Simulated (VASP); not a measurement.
# TiRe (Pm-3m) in VASP: single point with r2SCAN

Aim: the single point of TiRe with r2SCAN.

Everything below comes from runs of VASP 6.6.1. Logs are shortened: lines on timing, memory, paths and dates and some standing lists are left out, and cuts for length are marked.

## 1. The cell of the first run

Symmetry: Pm-3m, No. 221, cubic system. Conventional cell: a = 3.118 Å, b = 3.118 Å, c = 3.118 Å, α = 90.00°, β = 90.00°, γ = 90.00°. Within 3.6 Å of Ti (site symmetry m-3m) lie 8 Re at 2.70 Å and 6 Ti at 3.12 Å. Within 3.6 Å of Re (site symmetry m-3m) lie 8 Ti at 2.70 Å and 6 Re at 3.12 Å.

## 2. Single point, r2SCAN

The input, POSCAR:

```
TiRe
1.0
    3.1180000000      0.0000000000      0.0000000000
    0.0000000000      3.1180000000      0.0000000000
    0.0000000000      0.0000000000      3.1180000000
Ti Re
1 1
Direct
    0.5000000000      0.5000000000      0.5000000000
    0.0000000000      0.0000000000      0.0000000000
```

The input, INCAR.step1:

```
ALGO     = Normal         # electronic algorithm
EDIFF    = 1E-4           # SCF threshold, eV
ENCUT    = 520            # plane-wave cutoff, eV
GGA      = PE             # functional
ISMEAR   = 0              # smearing method
LASPH    = T              # aspherical terms in the spheres
LCHARG   = F              # write CHGCAR
LREAL    = F              # projectors in reciprocal space
LWAVE    = T              # write WAVECAR
NBANDS   = 16             # bands
NELM     = 100            # most SCF steps
PREC     = Accurate       # precision mode
SIGMA    = 0.15           # smearing width, eV
```

The input, INCAR.step2:

```
ALGO     = Normal         # electronic algorithm
EDIFF    = 1E-6           # SCF threshold, eV
ENCUT    = 520            # plane-wave cutoff, eV
ISIF     = 2              # what is computed and relaxed
ISMEAR   = 0              # smearing method
ISTART   = 1            
LASPH    = T              # aspherical terms in the spheres
LCHARG   = T              # write CHGCAR
LELF     = T              # ELF
LMIXTAU  = T            
LREAL    = F              # projectors in reciprocal space
LVHAR    = T            
LWAVE    = F              # write WAVECAR
METAGGA  = R2SCAN         # meta-GGA
NBANDS   = 16             # bands
NELM     = 100            # most SCF steps
PREC     = Accurate       # precision mode
SIGMA    = 0.15           # smearing width, eV
```

The input, KPOINTS:

```
k-points
0
Gamma
  16 16 16
```

Potentials or basis: VASP PAW PBE potentials, release 64 (Ti_sv, Re).

Started as:

```bash
$ cat potpaw_PBE.64/Ti_sv/POTCAR potpaw_PBE.64/Re/POTCAR > POTCAR
$ cp INCAR.step1 INCAR
$ mpirun -np 1 vasp_std > vasp.out
$ cp INCAR.step2 INCAR
$ mpirun -np 1 vasp_std > vasp.out
```

OUTCAR:

```text
EDIFF = 1E-6
   ENCUT = 520
   ISIF = 2
   ISMEAR = 0
   ISTART = 1
   LASPH = T
   LREAL = F
   METAGGA = R2SCAN
   NELM = 100
   PREC = Accurate

 ion  position               nearest neighbor table
   1  0.500  0.500  0.500-   2 2.70   2 2.70   2 2.70   2 2.70   2 2.70   2 2.70   2 2.70   2 2.70

   2  0.000  0.000  0.000-   1 2.70   1 2.70   1 2.70   1 2.70   1 2.70   1 2.70   1 2.70   1 2.70

  LATTYP: Found a simple cubic cell.
 ALAT       =     3.1180000000

  Lattice vectors:

 A1 = (   3.1180000000,   0.0000000000,   0.0000000000)
 A2 = (   0.0000000000,   3.1180000000,   0.0000000000)
 A3 = (   0.0000000000,   0.0000000000,   3.1180000000)

Analysis of symmetry for initial positions (statically):
=====================================================================
 Subroutine PRICEL returns:
 Original cell was already a primitive cell.

 Routine SETGRP: Setting up the symmetry group for a
 simple cubic supercell.

 Subroutine GETGRP returns: Found 48 space group operations
 (whereof 48 operations were pure point group operations)
 out of a pool of 48 trial point group operations.

The static configuration has the point symmetry O_h .

Analysis of symmetry for dynamics (positions and initial velocities):
=====================================================================
 Subroutine PRICEL returns:
 Original cell was already a primitive cell.

 Routine SETGRP: Setting up the symmetry group for a
 simple cubic supercell.

 Subroutine GETGRP returns: Found 48 space group operations
 (whereof 48 operations were pure point group operations)
 out of a pool of 48 trial point group operations.

The dynamic configuration has the point symmetry O_h .

 Subroutine INISYM returns: Found 48 space group operations
 (whereof 48 operations are pure point group operations),
 and found     1 'primitive' translations

----------------------------------------------------------------------------------------

                                     Primitive cell

  volume of cell :      30.3130

  direct lattice vectors                    reciprocal lattice vectors
     3.118000000  0.000000000  0.000000000     0.320718409  0.000000000  0.000000000
     0.000000000  3.118000000  0.000000000     0.000000000  0.320718409  0.000000000
[... 75 lines left out ...]
 SYSTEM =  unknown system
   PREC   = accura    normal or accurate (medium, high low for compatibility)
   ISTART =      1    job   : 0-new  1-cont  2-samecut
   ICHARG =      0    charge: 1-file 2-atom 10-const
   ISPIN  =      1    spin polarized calculation?
   LNONCOLLINEAR =      F non collinear calculations
   LSORBIT =      F    spin-orbit coupling
   LASPH  =      T    aspherical Exc in radial PAW
   ENCUT  =  520.0 eV  38.22 Ry    6.18 a.u.   5.80  5.80  5.80*2*pi/ulx,y,z
   NELM   =    100;   NELMIN=  2; NELMDL=  0     # of ELM steps
   EDIFF  = 0.1E-05   stopping-criterion for ELM
   LREAL  =      F    real-space projection
   EDIFFG = 0.1E-04   stopping-criterion for IOM
   NSW    =      0    number of steps for IOM
   IBRION =     -1    ionic relax: 0-MD 1-quasi-New 2-CG
   NFREE  =      0    steps in history (QN), initial steepest desc. (CG)
   ISIF   =      2    stress and relaxation
   ISYM   =      2    0-nonsym 1-usesym 2-fastsym
   POTIM  = 0.5000    time-step for ionic-motion
   TEBEG  =    0.0;   TEEND  =   0.0 temperature during run
   PSTRESS=    0.0 pullay stress
   NELECT =      19.0000    total number of electrons
   NUPDOWN=      -1.0000    fix difference up-down
   EMIN   =  10.00;   EMAX   =-10.00  energy-range for DOS
   EFERMI =   0.00;   METHOD = LEGACY
   ISMEAR =     0;   SIGMA  =   0.15  broadening in eV -4-tet -1-fermi 0-gaus
   EFERMI_NEDOS =   21; number of points for ismear=-14 and -15
   IALGO  =     38    algorithm
   IMIX   =      4    mixing-type and parameters
     AMIX     =   0.40;   BMIX     =  1.00
     AMIX_MAG =   1.60;   BMIX_MAG =  1.00
  volume/ion in A,a.u.               =      15.16       102.28
  Fermi-wavevector in a.u.,A,eV,Ry     =   1.401038  2.647578 26.706978  1.962908
  Thomas-Fermi vector in A             =   2.523939
   LORBIT       =      0    0 simple, 1 ext, 2 COOP (PROOUT), +10 PAW based schemes
   METAGGA = R2SCAN    functional components
   LHFCALC =     F    Hartree Fock is set to
   AEXX    =    0.0000 exact exchange contribution
   IVDW    =     0    specifies the selected vdW correction
   LEPSILON=     F    determine dielectric tensor
   LRPA    =     F    only Hartree local field effects (RPA)
 non-spin polarized calculation
 Gauss-broadening in eV      SIGMA  =   0.15
  energy-cutoff  :      520.00
  volume of cell :       30.31
 maximum number of plane-waves:       840
 NGX is ok and might be reduce to    24
   NGX = 11   NGY = 11   NGZ = 11

 number of electron      18.9999997 magnetization

 Free energy of the ion-electron system (eV)
  ---------------------------------------------------
  ext. energy  EPLUGINS =         0.00000000
  ---------------------------------------------------
  free energy    TOTEN  =       -66.30314108 eV

  energy without entropy =      -66.28585770  energy(sigma->0) =      -66.29449939

 E-fermi :   8.0047     XC(G=0): -13.9846

 val. band max:        7.9959788354   @ k =   0.0625   0.0625   0.0000
 cond. band min:       8.0084836164   @ k =   0.5000   0.3750   0.2500
 fundamental gap:      0.0125047811
 Fermi energy:         8.0047192204

 k-point     1 :       0.0000    0.0000    0.0000
  band No.  band energies     occupation
      1     -50.3699      2.00000
      2     -25.4966      2.00000
      3     -25.4966      2.00000
      4     -25.4966      2.00000
      5       0.0002      2.00000
      6       3.7742      2.00000
[... 433 lines left out ...]
      3     -25.5192      2.00000
      4     -25.4888      2.00000
      5       3.3873      2.00000
      6       5.0627      2.00000
[... 8 lines left out ...]
     15      11.9770      0.00000
     16      12.7484      0.00000

 [... further k-points ...]
[... 5 lines left out ...]
  --------------------------------------------------------------------------------------
  -------------------------------------------------------------------------------------
  Total       -0.5148519     -0.5148519     -0.5148519     -0.0000000      0.0000000     -0.0000000
  in kB      -27.2122572    -27.2122572    -27.2122572     -0.0000000      0.0000000     -0.0000000
  external PRESSURE =     -27.2122572 kB  Pullay stress =       0.0000000 kB

 VOLUME and BASIS-vectors are now :
 -----------------------------------------------------------------------------
  energy-cutoff  :      520.00
  volume of cell :       30.31
      direct lattice vectors                 reciprocal lattice vectors
     3.118000000  0.000000000  0.000000000     0.320718409  0.000000000  0.000000000
     0.000000000  3.118000000  0.000000000     0.000000000  0.320718409  0.000000000
     0.000000000  0.000000000  3.118000000     0.000000000  0.000000000  0.320718409

 POSITION                                       TOTAL-FORCE (eV/Angst)
 -----------------------------------------------------------------------------------
      1.55900      1.55900      1.55900         0.000000      0.000000      0.000000
      0.00000      0.00000      0.00000         0.000000      0.000000      0.000000
 -----------------------------------------------------------------------------------
    total drift:                                0.000000      0.000000     -0.000000

  FREE ENERGIE OF THE ION-ELECTRON SYSTEM (eV)
  ---------------------------------------------------
  free  energy   TOTEN  =       -66.3031410773 eV

  energy  without entropy=      -66.2858577000  energy(sigma->0) =      -66.29449939
```

OUTCAR.step1:

```text
EDIFF = 1E-4
   ENCUT = 520
   GGA = PE
   ISMEAR = 0
   LASPH = T
[... 678 lines left out ...]
 -----------------------------------------------------------------------------------
      1.55900      1.55900      1.55900         0.000000      0.000000      0.000000
      0.00000      0.00000      0.00000         0.000000      0.000000      0.000000
 -----------------------------------------------------------------------------------
    total drift:                                0.000000      0.000000     -0.000000

  FREE ENERGIE OF THE ION-ELECTRON SYSTEM (eV)
  ---------------------------------------------------
  free  energy   TOTEN  =       -21.0528684146 eV

  energy  without entropy=      -21.0353140573  energy(sigma->0) =      -21.04409124
```

It took 2 min on 1 thread of Intel Xeon Platinum 8488C (Sapphire Rapids), shared host; peak memory 0.21 GiB.

What came out:

* Free energy: -66.3031 eV
* Pressure: -2.7 GPa
* Band gap on the k mesh: zero (an odd number of electrons rules out a gap without spin polarisation)

Levels at points of the mesh, in eV from the Fermi level:
```
           k point  band 6  band 7  band 8  band 9  band 10  band 11  band 12  band 13  band 14  band 15
(0.00, 0.00, 0.00)   -4.23   -4.23    0.03    0.03     0.03     3.26     3.26     4.98     4.98     4.98
(0.50, 0.00, 0.00)   -2.70   -2.35   -0.27   -0.27     0.12     1.56     1.62     1.62     2.92     3.87
(0.50, 0.50, 0.00)   -4.45   -2.01   -2.01    1.58     1.58     2.74     3.26     3.42     4.07     5.58
(0.50, 0.50, 0.50)   -2.69   -2.69   -0.66   -0.66    -0.66     3.40     3.40     4.15     4.15     8.39
```

Caveat: the PAW data sets were made with another functional, which shifts forces and pressure a little; spin-orbit coupling is left out, which moves the levels of the heavy elements.
